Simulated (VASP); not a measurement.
# Si (R-3m) in VASP: notebook

Runs on Si. Level: r2SCAN. Tasks: single point.

Program: VASP 6.6.1. These are calculated values, not measurements. Logs are shortened: lines on timing, memory, paths and dates and some standing lists are left out, and cuts for length are marked.

## (1) The cell of the first run

Symmetry: R-3m, No. 166, trigonal system. The conventional cell has a = 3.850 Å, b = 3.850 Å, c = 28.289 Å, α = 90.00°, β = 90.00°, γ = 120.00°. Si (site symmetry 3m) has 4 Si at 2.36 Å within 3.1 Å. Si (site symmetry 3m) has 5 Si at 2.36 to 3.14 Å within 3.2 Å. Si (site symmetry 3m) has 7 Si at 2.36 to 3.24 Å within 3.3 Å.

## (2) Single point, r2SCAN (layers slid over each other)

Contents of POSCAR:

```
Si
1.0
    2.7221053412     -2.7221053412      0.0000000000
    2.7221053412      0.0000000000     -2.7221053412
    7.2589475765      4.5368422353      4.5368422353
Si
6
Direct
    0.4861222222      0.4861222222      0.5416333333
    0.9305666667     -0.0694333333      0.2083000000
    0.0416777778      0.0416777778      0.8749666667
    0.4027888889      0.4027888889      0.7916333333
    0.8472333333      0.8472333333      0.4583000000
    0.2916777778      0.2916777778      0.1249666667
```

Contents of INCAR.step1:

```
ALGO = Normal ; EDIFF = 1E-4
ENCUT = 520 ; GGA = PE
ISMEAR = 0 ; ISYM = 0
LASPH = T ; LCHARG = F
LREAL = F ; LWAVE = T
NBANDS = 21 ; NELM = 60
PREC = Accurate ; SIGMA = 0.05
```

Contents of INCAR.step2:

```
ALGO = Normal ; EDIFF = 1E-6
ENCUT = 520 ; ISIF = 2
ISMEAR = 0 ; ISTART = 1
ISYM = 0 ; LASPH = T
LCHARG = F ; LMIXTAU = T
LREAL = F ; LWAVE = F
METAGGA = R2SCAN ; NBANDS = 21
NELM = 60 ; PREC = Accurate
SIGMA = 0.05
```

Contents of KPOINTS:

```
k-points
0
Gamma
  8 8 3
```

Potentials or basis: VASP PAW PBE potentials, release 64 (Si).

Launch:

```console
> cat potpaw_PBE.64/Si/POTCAR > POTCAR
> cp INCAR.step1 INCAR
> mpirun -np 1 vasp_std > vasp.out
> cp INCAR.step2 INCAR
> mpirun -np 1 vasp_std > vasp.out
```

OUTCAR:

```text
EDIFF = 1E-6
   ENCUT = 520
   ISIF = 2
   ISMEAR = 0
   ISTART = 1
   ISYM = 0
   LASPH = T
   LREAL = F
   METAGGA = R2SCAN
   NELM = 60
   PREC = Accurate

 ion  position               nearest neighbor table
   1  0.486  0.486  0.542-   5 2.36   5 2.36   5 2.36   4 2.36
   2  0.931  0.931  0.208-   6 2.36   6 2.36   6 2.36   5 2.36   3 3.14
   3  0.042  0.042  0.875-   4 2.36   4 2.36   4 2.36   2 3.14
   4  0.403  0.403  0.792-   1 2.36   3 2.36   3 2.36   3 2.36   6 3.14
   5  0.847  0.847  0.458-   1 2.36   1 2.36   1 2.36   2 2.36
   6  0.292  0.292  0.125-   2 2.36   2 2.36   2 2.36   4 3.14

IMPORTANT INFORMATION: All symmetrisations will be switched off!
NOSYMM: (Re-)initialisation of all symmetry stuff for point group C_1.

----------------------------------------------------------------------------------------

                                     Primitive cell

  volume of cell :     121.0225

  direct lattice vectors                    reciprocal lattice vectors
     2.722105341 -2.722105341  0.000000000     0.102045198 -0.265317514  0.102045198
     2.722105341  0.000000000 -2.722105341     0.102045198  0.102045198 -0.265317514
     7.258947576  4.536842235  4.536842235     0.061227119  0.061227119  0.061227119

  length of vectors
     3.849638292  3.849638292  9.688043913     0.302026204  0.302026204  0.106048480

  position of ions in fractional coordinates (direct lattice)
     0.486122222  0.486122222  0.541633333
     0.930566667  0.930566667  0.208300000
     0.041677778  0.041677778  0.874966667
     0.402788889  0.402788889  0.791633333
     0.847233333  0.847233333  0.458300000
     0.291677778  0.291677778  0.124966667

  ion indices of the primitive-cell ions
   primitive index   ion index
                 1           1
                 2           2
                 3           3
                 4           4
                 5           5
                 6           6

----------------------------------------------------------------------------------------

 KPOINTS: k-points

Automatic generation of k-mesh.
 Grid dimensions read from file:
 generate k-points for:    8    8    3

 Generating k-lattice:

  Cartesian coordinates                     Fractional coordinates (reciprocal lattice)
     0.012755650 -0.033164689  0.012755650     0.125000000  0.000000000  0.000000000
     0.012755650  0.012755650 -0.033164689     0.000000000  0.125000000  0.000000000
     0.020409040  0.020409040  0.020409040     0.000000000  0.000000000  0.333333333

  Length of vectors
     0.037753276  0.037753276  0.035349493

  Shift w.r.t. Gamma in fractional coordinates (k-lattice)
     0.000000000  0.000000000  0.000000000

 -----------------------------------------------------------------------------
|                                                                             |
|           W    W    AA    RRRRR   N    N  II  N    N   GGGG   !!!           |
|           W    W   A  A   R    R  NN   N  II  NN   N  G    G  !!!           |
|           W    W  A    A  R    R  N N  N  II  N N  N  G       !!!           |
|           W WW W  AAAAAA  RRRRR   N  N N  II  N  N N  G  GGG   !            |
|           WW  WW  A    A  R   R   N   NN  II  N   NN  G    G                |
|           W    W  A    A  R    R  N    N  II  N    N   GGGG   !!!           |
|                                                                             |
|     Your reciprocal lattice and k-lattice belong to different lattice       |
|     classes:                                                                |
|                                                                             |
|        The reciprocal lattice is rhombohedral (trigonal),                   |
|        whereas your k-lattice is base-centered monoclinic.                  |
|                                                                             |
|     Results are often still useful ...                                      |
|                                                                             |
 -----------------------------------------------------------------------------

 WARNING: IBZKPT: internal override: KBLOWUP is changed to .FALSE.
      ... skipping the blow-up phase ...

 Subroutine IBZKPT returns following result:
 ===========================================

 Found     98 irreducible k-points:

 Following reciprocal coordinates:
            Coordinates               Weight
  0.000000  0.000000  0.000000      1.000000
  0.125000  0.000000  0.000000      2.000000
  0.250000  0.000000  0.000000      2.000000
  0.375000  0.000000  0.000000      2.000000
  0.500000  0.000000  0.000000      1.000000
  0.000000  0.125000  0.000000      2.000000
[... 16 lines left out ...]
  0.125000  0.375000  0.000000      2.000000
  0.250000  0.375000  0.000000      2.000000
 [... further k-points ...]
   k-points           NKPTS =     98   k-points in BZ     NKDIM =     98   number of bands    NBANDS=     21
   number of dos      NEDOS =    301   number of ions     NIONS =      6
   total plane-waves  NPLWV =  64800
   dimension x,y,z NGX =    30 NGY =   30 NGZ =   72
   dimension x,y,z NGXF=    60 NGYF=   60 NGZF=  144
   ions per type =               6
   NGX,Y,Z   is equivalent  to a cutoff of  12.96, 12.96, 12.36 a.u.
   NGXF,Y,Z  is equivalent  to a cutoff of  25.91, 25.91, 24.71 a.u.
 SYSTEM =  unknown system
   PREC   = accura    normal or accurate (medium, high low for compatibility)
   ISTART =      1    job   : 0-new  1-cont  2-samecut
   ICHARG =      0    charge: 1-file 2-atom 10-const
   ISPIN  =      1    spin polarized calculation?
   LNONCOLLINEAR =      F non collinear calculations
   LSORBIT =      F    spin-orbit coupling
   LASPH  =      T    aspherical Exc in radial PAW
   ENCUT  =  520.0 eV  38.22 Ry    6.18 a.u.   7.16  7.16 18.01*2*pi/ulx,y,z
   NELM   =     60;   NELMIN=  2; NELMDL=  0     # of ELM steps
   EDIFF  = 0.1E-05   stopping-criterion for ELM
   LREAL  =      F    real-space projection
   EDIFFG = 0.1E-04   stopping-criterion for IOM
   NSW    =      0    number of steps for IOM
   IBRION =     -1    ionic relax: 0-MD 1-quasi-New 2-CG
   NFREE  =      0    steps in history (QN), initial steepest desc. (CG)
   ISIF   =      2    stress and relaxation
   ISYM   =      0    0-nonsym 1-usesym 2-fastsym
   POTIM  = 0.5000    time-step for ionic-motion
   TEBEG  =    0.0;   TEEND  =   0.0 temperature during run
   PSTRESS=    0.0 pullay stress
   NELECT =      24.0000    total number of electrons
   NUPDOWN=      -1.0000    fix difference up-down
   EMIN   =  10.00;   EMAX   =-10.00  energy-range for DOS
   EFERMI =   0.00;   METHOD = LEGACY
   ISMEAR =     0;   SIGMA  =   0.05  broadening in eV -4-tet -1-fermi 0-gaus
   EFERMI_NEDOS =   21; number of points for ismear=-14 and -15
   IALGO  =     38    algorithm
   IMIX   =      4    mixing-type and parameters
     AMIX     =   0.40;   BMIX     =  1.00
     AMIX_MAG =   1.60;   BMIX_MAG =  1.00
  volume/ion in A,a.u.               =      20.17       136.12
  Fermi-wavevector in a.u.,A,eV,Ry     =   0.954677  1.804078 12.400467  0.911409
  Thomas-Fermi vector in A             =   2.083446
   LORBIT       =      0    0 simple, 1 ext, 2 COOP (PROOUT), +10 PAW based schemes
   METAGGA = R2SCAN    functional components
   LHFCALC =     F    Hartree Fock is set to
   AEXX    =    0.0000 exact exchange contribution
   IVDW    =     0    specifies the selected vdW correction
   LEPSILON=     F    determine dielectric tensor
   LRPA    =     F    only Hartree local field effects (RPA)
 non-spin polarized calculation
 Gauss-broadening in eV      SIGMA  =   0.05
  energy-cutoff  :      520.00
  volume of cell :      121.02
 maximum number of plane-waves:      3291
 NGX is ok and might be reduce to    30
   NGX = 15   NGY = 15   NGZ = 35

 number of electron      23.9999999 magnetization

 Free energy of the ion-electron system (eV)
  ---------------------------------------------------
  ext. energy  EPLUGINS =         0.00000000
  ---------------------------------------------------
  free energy    TOTEN  =       -50.67909922 eV

  energy without entropy =      -50.67504895  energy(sigma->0) =      -50.67707408

 E-fermi :   5.6593     XC(G=0):  -9.9106

 val. band max:        5.6527333989   @ k =   0.3750  -0.2500   0.3333
 cond. band min:       5.6602039055   @ k =   0.5000  -0.3750   0.3333
 fundamental gap:      0.0074705067
 Fermi energy:         5.6593291455

 k-point     1 :       0.0000    0.0000    0.0000
  band No.  band energies     occupation
      1      -6.8228      2.00000
      2      -5.4468      2.00000
      3      -5.3069      2.00000
      4       0.1159      2.00000
      5       0.5577      2.00000
      6       4.3074      2.00000
[... 13 lines left out ...]
     20       9.4926      0.00000
     21       9.6389      0.00000

 k-point     2 :       0.1250    0.0000    0.0000
  band No.  band energies     occupation
      1      -6.6284      2.00000
      2      -5.3181      2.00000
      3      -5.0566      2.00000
      4       0.0791      2.00000
      5       0.7800      2.00000
      6       3.0027      2.00000
[... 13 lines left out ...]
     20       9.6926      0.00000
     21      10.2648      0.00000

 k-point     3 :       0.2500    0.0000    0.0000
  band No.  band energies     occupation
      1      -6.0558      2.00000
      2      -4.8776      2.00000
      3      -4.3895      2.00000
      4      -0.2684      2.00000
      5       0.8204      2.00000
      6       1.3960      2.00000
[... 13 lines left out ...]
     20      11.0336      0.00000
     21      11.4231      0.00000

 k-point     4 :       0.3750    0.0000    0.0000
  band No.  band energies     occupation
      1      -5.1546      2.00000
      2      -4.2298      2.00000
      3      -3.3699      2.00000
      4      -1.5260      2.00000
      5      -0.3694      2.00000
      6      -0.2966      2.00000
[... 13 lines left out ...]
     20      12.2449      0.00000
     21      12.4758      0.00000

 k-point     5 :       0.5000    0.0000    0.0000
  band No.  band energies     occupation
      1      -4.2388      2.00000
      2      -4.1287      2.00000
      3      -2.5128      2.00000
      4      -1.8491      2.00000
      5      -1.8209      2.00000
      6      -1.2071      2.00000
[... 13 lines left out ...]
     20      11.7601      0.00000
     21      11.9905      0.00000

 k-point     6 :       0.0000    0.1250    0.0000
  band No.  band energies     occupation
      1      -6.6284      2.00000
      2      -5.3181      2.00000
      3      -5.0566      2.00000
      4       0.0791      2.00000
      5       0.7800      2.00000
      6       3.0027      2.00000
[... 13 lines left out ...]
     20       9.6926      0.00000
     21      10.2648      0.00000

 k-point     7 :       0.1250    0.1250    0.0000
  band No.  band energies     occupation
      1      -6.6207      2.00000
      2      -5.4101      2.00000
      3      -4.9605      2.00000
      4      -0.0693      2.00000
      5       0.9457      2.00000
      6       3.0511      2.00000
[... 13 lines left out ...]
     20       9.8018      0.00000
     21      10.2005      0.00000
[... 291 lines left out ...]
      1      -4.6774      2.00000
      2      -3.4875      2.00000
      3      -3.2260      2.00000
      4      -1.8083      2.00000
      5      -0.6160      2.00000
      6      -0.5522      2.00000
[... 13 lines left out ...]
     20      11.3211      0.00000
     21      11.6346      0.00000

 k-point    21 :      -0.1250    0.2500    0.0000
  band No.  band energies     occupation
      1      -5.5204      2.00000
      2      -4.2775      2.00000
      3      -3.9510      2.00000
      4      -0.8890      2.00000
      5       0.3398      2.00000
      6       0.4523      2.00000
[... 13 lines left out ...]
     20      10.7922      0.00000
     21      11.5869      0.00000

 k-point    22 :       0.0000    0.3750    0.0000
  band No.  band energies     occupation
      1      -5.1546      2.00000
      2      -4.2298      2.00000
      3      -3.3699      2.00000
      4      -1.5260      2.00000
      5      -0.3694      2.00000
      6      -0.2966      2.00000
[... 13 lines left out ...]
     20      12.2449      0.00000
     21      12.4758      0.00000

 k-point    23 :       0.1250    0.3750    0.0000
  band No.  band energies     occupation
      1      -5.4780      2.00000
      2      -4.5565      2.00000
      3      -3.6425      2.00000
      4      -0.9577      2.00000
      5       0.0603      2.00000
      6       0.6392      2.00000
[... 13 lines left out ...]
     20      11.1414      0.00000
     21      11.6103      0.00000

 k-point    24 :       0.2500    0.3750    0.0000
  band No.  band energies     occupation
      1      -5.4663      2.00000
      2      -4.5970      2.00000
      3      -3.6056      2.00000
      4      -0.8864      2.00000
      5      -0.1984      2.00000
      6       1.0997      2.00000
[... 13 lines left out ...]
     20      10.7875      0.00000
     21      11.4315      0.00000

 [... further k-points ...]

------------------------ aborting loop because EDIFF is reached ----------------------------------------

  FORCE on cell =-STRESS in cart. coord.  units (eV):
  Direction    XX          YY          ZZ          XY          YZ          ZX
  --------------------------------------------------------------------------------------
  -------------------------------------------------------------------------------------
  Total       -0.7648266     -0.8864177     -0.8864178      1.0227271      0.9642492      1.0227276
  in kB      -10.1252917    -11.7349972    -11.7349981     13.5395528     12.7653828     13.5395591
  external PRESSURE =     -11.1984290 kB  Pullay stress =       0.0000000 kB

 VOLUME and BASIS-vectors are now :
 -----------------------------------------------------------------------------
  energy-cutoff  :      520.00
  volume of cell :      121.02
      direct lattice vectors                 reciprocal lattice vectors
     2.722105341 -2.722105341  0.000000000     0.102045198 -0.265317514  0.102045198
     2.722105341  0.000000000 -2.722105341     0.102045198  0.102045198 -0.265317514
     7.258947576  4.536842235  4.536842235     0.061227119  0.061227119  0.061227119

 POSITION                                       TOTAL-FORCE (eV/Angst)
 -----------------------------------------------------------------------------------
      6.57824      1.13403      1.13403        -0.278905     -0.264185     -0.264185
      6.57824     -1.58808     -1.58808        -0.175822     -0.187133     -0.187133
      6.57824      3.85613      3.85613        -0.002794     -0.001406     -0.001406
      7.93929      2.49508      2.49508         0.175824      0.187136      0.187136
      7.93929     -0.22702     -0.22702         0.278908      0.264187      0.264188
      2.49508     -0.22702     -0.22702         0.002789      0.001400      0.001400
 -----------------------------------------------------------------------------------
    total drift:                                0.000014      0.000013      0.000013

  FREE ENERGIE OF THE ION-ELECTRON SYSTEM (eV)
  ---------------------------------------------------
  free  energy   TOTEN  =       -50.6790992187 eV

  energy  without entropy=      -50.6750489491  energy(sigma->0) =      -50.67707408
```

It took 6.9 min on 1 thread of Intel Xeon 6975P-C (Granite Rapids), shared host; peak memory 0.36 GiB.

What came out:

```yaml
Free_energy: -50.6791 eV
Pressure: -1.1 GPa
Largest_force: 0.466 eV/Å
Band_gap_on_the_k_mesh: zero (bands 12 and 13 overlap by 1.56 eV)
```

Forces in eV/Å, atoms in the order of the input:
```
Si  -0.279 -0.264 -0.264
Si  -0.176 -0.187 -0.187
Si  -0.003 -0.001 -0.001
Si   0.176  0.187  0.187
Si   0.279  0.264  0.264
Si   0.003  0.001  0.001
```

Caveat: the cell differs from its parent crystal (layers slid over each other); the PAW data sets were made with another functional, which shifts forces and pressure a little.

[end of part 1 of 2]
